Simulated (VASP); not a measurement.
# LaOs2 (Fd-3m) in VASP: single point with PBEsol

Aim: the single point of LaOs2 with PBEsol.

Program: VASP 6.6.1. These are calculated values, not measurements. Logs are shortened: lines on timing, memory, paths and dates and some standing lists are left out, and cuts for length are marked.

### 1 The cell of the first run

The structure is cubic, space group Fd-3m (No. 227). Conventional cell: a = 7.456 Å, b = 7.456 Å, c = 7.456 Å, α = 90.00°, β = 90.00°, γ = 90.00°. La (site symmetry -43m) has 12 Os at 3.09 Å and 4 La at 3.23 Å within 4.1 Å. Within 3.5 Å of Os (site symmetry -3m) lie 6 Os at 2.64 Å and 6 La at 3.09 Å.

### 2 Single point, PBEsol, non-collinear spin, zero start, spin-orbit coupling

File INCAR:

```
ALGO = Normal ; EDIFF = 1E-7
ENCUT = 520 ; GGA = PS
GGA_COMPAT = F ; ISIF = 2
ISMEAR = -1 ; LASPH = T
LCHARG = F ; LMAXMIX = 6
LORBIT = 11 ; LORBMOM = T
LREAL = F ; LSORBIT = T
LWAVE = F ; MAGMOM = 0 0 0 0 0 0 0 0 0 0 0 0 0 0 0 0 0 0
NBANDS = 70 ; NELM = 150
PREC = Accurate ; SIGMA = 0.1
```

File KPOINTS:

```
k-points
0
Gamma
  6 6 6
```

File POSCAR:

```
LaOs2
1.0
    0.0000000000      3.7278151713      3.7278151713
    3.7278151713      0.0000000000      3.7278151713
    3.7278151713      3.7278151713      0.0000000000
La Os
2 4
Direct
    0.0000000000      0.0000000000      0.0000000000
    0.2500000000      0.2500000000      0.2500000000
    0.6250000000      0.6250000000      0.6250000000
    0.1250000000      0.6250000000      0.6250000000
    0.6250000000      0.6250000000      0.1250000000
    0.6250000000      0.1250000000      0.6250000000
```

Potentials or basis: VASP PAW PBE potentials, release 64 (La, Os).

On the command line:

```console
> cat potpaw_PBE.64/La/POTCAR potpaw_PBE.64/Os/POTCAR > POTCAR
> mpirun -np 1 vasp_ncl > vasp.out
```

OUTCAR:

```text
EDIFF = 1E-7
   ENCUT = 520
   GGA = PS
   ISIF = 2
   ISMEAR = -1
   LASPH = T
   LORBIT = 11
   LREAL = F
   LSORBIT = T
   NELM = 150
   PREC = Accurate

 ion  position               nearest neighbor table
   1  0.000  0.000  0.000-   3 3.09   5 3.09   6 3.09   3 3.09   4 3.09   5 3.09   3 3.09   4 3.09
                             6 3.09   4 3.09   5 3.09   6 3.09   2 3.23   2 3.23   2 3.23   2 3.23
   2  0.250  0.250  0.250-   4 3.09   5 3.09   6 3.09   3 3.09   4 3.09   6 3.09   3 3.09   4 3.09
                             5 3.09   3 3.09   5 3.09   6 3.09   1 3.23   1 3.23   1 3.23   1 3.23
   3  0.625  0.625  0.625-   4 2.64   5 2.64   6 2.64   5 2.64   6 2.64   4 2.64   1 3.09   2 3.09
                             1 3.09   2 3.09   1 3.09   2 3.09
   4  0.125  0.625  0.625-   3 2.64   5 2.64   6 2.64   3 2.64   5 2.64   6 2.64   2 3.09   1 3.09
                             1 3.09   2 3.09   2 3.09   1 3.09
   5  0.625  0.625  0.125-   3 2.64   3 2.64   4 2.64   6 2.64   6 2.64   4 2.64   1 3.09   2 3.09
                             1 3.09   2 3.09   1 3.09   2 3.09
   6  0.625  0.125  0.625-   3 2.64   5 2.64   3 2.64   4 2.64   5 2.64   4 2.64   2 3.09   1 3.09
                             2 3.09   2 3.09   1 3.09   1 3.09

  LATTYP: Found a face centered cubic cell.
 ALAT       =     7.4556303426

  Lattice vectors:

 A1 = (   0.0000000000,   3.7278151713,   3.7278151713)
 A2 = (   3.7278151713,   0.0000000000,   3.7278151713)
 A3 = (   3.7278151713,   3.7278151713,   0.0000000000)

Analysis of symmetry for initial positions (statically):
=====================================================================
 Subroutine PRICEL returns:
 Original cell was already a primitive cell.

 Routine SETGRP: Setting up the symmetry group for a
 face centered cubic supercell.

 Subroutine GETGRP returns: Found 48 space group operations
 (whereof 24 operations were pure point group operations)
 out of a pool of 48 trial point group operations.

The static configuration has the point symmetry T_d .
 The point group associated with its full space group is O_h .

Analysis of symmetry for dynamics (positions and initial velocities):
=====================================================================
 Subroutine PRICEL returns:
 Original cell was already a primitive cell.

 Routine SETGRP: Setting up the symmetry group for a
 face centered cubic supercell.

 Subroutine GETGRP returns: Found 48 space group operations
 (whereof 24 operations were pure point group operations)
 out of a pool of 48 trial point group operations.

The dynamic configuration has the point symmetry T_d .
 The point group associated with its full space group is O_h .

Analysis of structural, dynamic, and magnetic symmetry:
=====================================================================
 Subroutine PRICEL returns:
 Original cell was already a primitive cell.

 Routine SETGRP: Setting up the symmetry group for a
 face centered cubic supercell.

 Subroutine GETGRP returns: Found 48 space group operations
 (whereof 24 operations were pure point group operations)
 out of a pool of 48 trial point group operations.

The overall configuration has the point symmetry T_d .
 The point group associated with its full space group is O_h .

 Subroutine INISYM returns: Found 48 space group operations
 (whereof 24 operations are pure point group operations),
 and found     1 'primitive' translations

----------------------------------------------------------------------------------------

                                     Primitive cell

  volume of cell :     103.6080

  direct lattice vectors                    reciprocal lattice vectors
     0.000000000  3.727815171  3.727815171    -0.134126821  0.134126821  0.134126821
     3.727815171  0.000000000  3.727815171     0.134126821 -0.134126821  0.134126821
     3.727815171  3.727815171  0.000000000     0.134126821  0.134126821 -0.134126821

  length of vectors
     5.271926773  5.271926773  5.271926773     0.232314469  0.232314469  0.232314469

  position of ions in fractional coordinates (direct lattice)
     0.000000000  0.000000000  0.000000000
     0.250000000  0.250000000  0.250000000
     0.625000000  0.625000000  0.625000000
     0.125000000  0.625000000  0.625000000
     0.625000000  0.625000000  0.125000000
     0.625000000  0.125000000  0.625000000

  ion indices of the primitive-cell ions
   primitive index   ion index
                 1           1
                 2           2
                 3           3
                 4           4
[... 104 lines left out ...]

 number of electron      54.0000003 magnetization       0.0000000     -0.0000000     -0.0000000

 number of electron      54.0000003 magnetization      -0.0000000     -0.0000000     -0.0000000

 Free energy of the ion-electron system (eV)
  ---------------------------------------------------
  ext. energy  EPLUGINS =         0.00000000
  ---------------------------------------------------
  free energy    TOTEN  =       -61.36584198 eV

  energy without entropy =      -61.14409939  energy(sigma->0) =      -61.25497068

 E-fermi :  10.4335     XC(G=0): -13.0047

 val. band max:       10.3547477730   @ k =   0.5000   0.3333   0.0000
 cond. band min:      10.4360587037   @ k =   0.1667   0.0000   0.0000
 fundamental gap:      0.0813109306
 Fermi energy:        10.4334707294

 k-point     1 :       0.0000    0.0000    0.0000
  band No.  band energies     occupation
      1     -21.1871      1.00000
      2     -21.1871      1.00000
      3     -20.4827      1.00000
      4     -20.4827      1.00000
      5      -7.0876      1.00000
      6      -7.0876      1.00000
[... 1093 lines left out ...]
     65      13.3146      0.00000
     66      13.3149      0.00000
 [bands above 66 left out]

------------------------ aborting loop because EDIFF is reached ----------------------------------------

  FORCE on cell =-STRESS in cart. coord.  units (eV):
  Direction    XX          YY          ZZ          XY          YZ          ZX
  --------------------------------------------------------------------------------------
  -------------------------------------------------------------------------------------
  Total       13.0650750     13.0650750     13.0650750     -0.0000000     -0.0000000      0.0000000
  in kB      202.0362874    202.0362874    202.0362874     -0.0000000     -0.0000000      0.0000000
  external PRESSURE =     202.0362874 kB  Pullay stress =       0.0000000 kB

 VOLUME and BASIS-vectors are now :
 -----------------------------------------------------------------------------
  energy-cutoff  :      520.00
  volume of cell :      103.61
      direct lattice vectors                 reciprocal lattice vectors
     0.000000000  3.727815171  3.727815171    -0.134126821  0.134126821  0.134126821
     3.727815171  0.000000000  3.727815171     0.134126821 -0.134126821  0.134126821
     3.727815171  3.727815171  0.000000000     0.134126821  0.134126821 -0.134126821

 POSITION                                       TOTAL-FORCE (eV/Angst)
 -----------------------------------------------------------------------------------
      0.00000      0.00000      0.00000        -0.000000     -0.000000     -0.000000
      1.86391      1.86391      1.86391         0.000000      0.000000      0.000000
      4.65977      4.65977      4.65977         0.000000     -0.000000     -0.000000
      4.65977      2.79586      2.79586         0.000000     -0.000000     -0.000000
      2.79586      2.79586      4.65977         0.000000     -0.000000     -0.000000
      2.79586      4.65977      2.79586         0.000000     -0.000000     -0.000000
 -----------------------------------------------------------------------------------
    total drift:                                0.000000      0.000000      0.000000

  FREE ENERGIE OF THE ION-ELECTRON SYSTEM (eV)
  ---------------------------------------------------
  free  energy   TOTEN  =       -61.3658419775 eV

  energy  without entropy=      -61.1440993904  energy(sigma->0) =      -61.25497068

 orbital moment (x)

 # of ion     p       d       f       tot
 ------------------------------------------------
  1        -0.000   0.000  -0.000  -0.000
  2         0.000   0.000  -0.000  -0.000
  3        -0.000  -0.000   0.000  -0.000
  4        -0.000  -0.000   0.000  -0.000
  5         0.000   0.000   0.000   0.000
  6         0.000   0.000   0.000   0.000
 ------------------------------------------------
           -0.000   0.000  -0.000   0.000

 orbital moment (y)

 # of ion     p       d       f       tot
 ------------------------------------------------
  1        -0.000  -0.000  -0.000  -0.000
  2        -0.000   0.000   0.000   0.000
  3         0.000   0.000   0.000   0.000
  4        -0.000  -0.000   0.000  -0.000
  5        -0.000  -0.000   0.000  -0.000
  6         0.000   0.000   0.000   0.000
 ------------------------------------------------
           -0.000  -0.000  -0.000  -0.000

 orbital moment (z)

 # of ion     p       d       f       tot
 ------------------------------------------------
  1         0.000  -0.000  -0.000  -0.000
  2         0.000   0.000  -0.000  -0.000
  3         0.000   0.000   0.000   0.000
  4         0.000   0.000   0.000   0.000
  5        -0.000   0.000   0.000  -0.000
  6         0.000   0.000   0.000   0.000
 ------------------------------------------------
           -0.000   0.000  -0.000  -0.000

 Spin-Orbit-Coupling matrix elements

 Ion:    1  E_soc:     -0.6205855
 l=   1
     0.0000000    -0.1011806    -0.1011806
    -0.1011806     0.0000000    -0.1011806
    -0.1011806    -0.1011806     0.0000000
 l=   2
     0.0000000    -0.0004569     0.0000000    -0.0004569    -0.0015717
    -0.0004569     0.0000000    -0.0011787    -0.0004569    -0.0003929
     0.0000000    -0.0011787     0.0000000    -0.0011787     0.0000000
    -0.0004569    -0.0004569    -0.0011787     0.0000000    -0.0003929
    -0.0015717    -0.0003929     0.0000000    -0.0003929     0.0000000
 l=   3
     0.0000000    -0.0000166     0.0000000     0.0000000     0.0000000    -0.0000321    -0.0001614
    -0.0000166     0.0000000    -0.0000277     0.0000000    -0.0000277    -0.0000443    -0.0000166
     0.0000000    -0.0000277     0.0000000    -0.0001210    -0.0000160    -0.0000243     0.0000000
     0.0000000     0.0000000    -0.0001210     0.0000000    -0.0001210     0.0000000     0.0000000
[... 89 lines left out ...]
 l=   2
     0.0000000    -0.0141541     0.0000000    -0.0141541    -0.0668691
    -0.0141541     0.0000000    -0.0501518    -0.0141541    -0.0167173
     0.0000000    -0.0501518     0.0000000    -0.0501518     0.0000000
    -0.0141541    -0.0141541    -0.0501518     0.0000000    -0.0167173
    -0.0668691    -0.0167173     0.0000000    -0.0167173     0.0000000
 l=   3
     0.0000000     0.0000000     0.0000000     0.0000000     0.0000000     0.0000000     0.0000000
     0.0000000     0.0000000     0.0000000     0.0000000     0.0000000     0.0000000     0.0000000
     0.0000000     0.0000000     0.0000000     0.0000000     0.0000000     0.0000000     0.0000000
     0.0000000     0.0000000     0.0000000     0.0000000     0.0000000     0.0000000     0.0000000
     0.0000000     0.0000000     0.0000000     0.0000000     0.0000000     0.0000000     0.0000000
     0.0000000     0.0000000     0.0000000     0.0000000     0.0000000     0.0000000     0.0000000
     0.0000000     0.0000000     0.0000000     0.0000000     0.0000000     0.0000000     0.0000000

 total charge

# of ion       s       p       d       f       tot
--------------------------------------------------
    1        2.085   5.591   1.034   0.263   8.973
    2        2.085   5.591   1.034   0.263   8.973
    3        0.752   0.640   6.099   0.000   7.491
    4        0.752   0.640   6.099   0.000   7.491
    5        0.752   0.640   6.099   0.000   7.491
    6        0.752   0.640   6.099   0.000   7.491
--------------------------------------------------
tot          7.176  13.742  26.465   0.527  47.909

 magnetization (x)

# of ion       s       p       d       f       tot
--------------------------------------------------
    1       -0.000   0.000   0.000  -0.000   0.000
    2       -0.000   0.000   0.000  -0.000   0.000
    3        0.000  -0.000   0.000   0.000   0.000
    4        0.000  -0.000   0.000   0.000   0.000
    5       -0.000  -0.000  -0.000   0.000  -0.000
    6       -0.000   0.000   0.000   0.000  -0.000
--------------------------------------------------
tot         -0.000   0.000   0.000  -0.000   0.000

 magnetization (y)

# of ion       s       p       d       f       tot
--------------------------------------------------
    1        0.000  -0.000   0.000   0.000   0.000
    2        0.000  -0.000   0.000   0.000   0.000
    3        0.000   0.000   0.000   0.000   0.000
    4        0.000   0.000  -0.000   0.000  -0.000
    5        0.000  -0.000   0.000   0.000   0.000
    6        0.000  -0.000  -0.000   0.000  -0.000
--------------------------------------------------
tot          0.000  -0.000   0.000   0.000   0.000

 magnetization (z)

# of ion       s       p       d       f       tot
--------------------------------------------------
    1       -0.000  -0.000   0.000  -0.000  -0.000
    2       -0.000  -0.000   0.000  -0.000  -0.000
    3        0.000  -0.000   0.000   0.000   0.000
    4       -0.000  -0.000   0.000   0.000  -0.000
    5        0.000   0.000  -0.000   0.000   0.000
    6       -0.000   0.000   0.000   0.000   0.000
--------------------------------------------------
tot         -0.000  -0.000   0.000  -0.000  -0.000
```

Wall time 16 min (1 thread of Intel Xeon 8259CL, shared host); peak memory 0.6 GiB.

What came out:

```yaml
Free_energy: -61.3658 eV
Pressure: 20.2 GPa
Net_moment: 0.00 μB per cell
Valence_electrons_inside_the_program's_atomic_spheres: La 8.97; Os 7.49
```

Moments on the atoms (μB; x, y, z):
```
La  0.00 0.00 0.00
La  0.00 0.00 0.00
Os  0.00 0.00 0.00
Os  0.00 0.00 0.00
Os  0.00 0.00 0.00
Os  0.00 0.00 0.00
```

Caveat: the cell stands under pressure; the PAW data sets were made with another functional, which shifts forces and pressure a little.
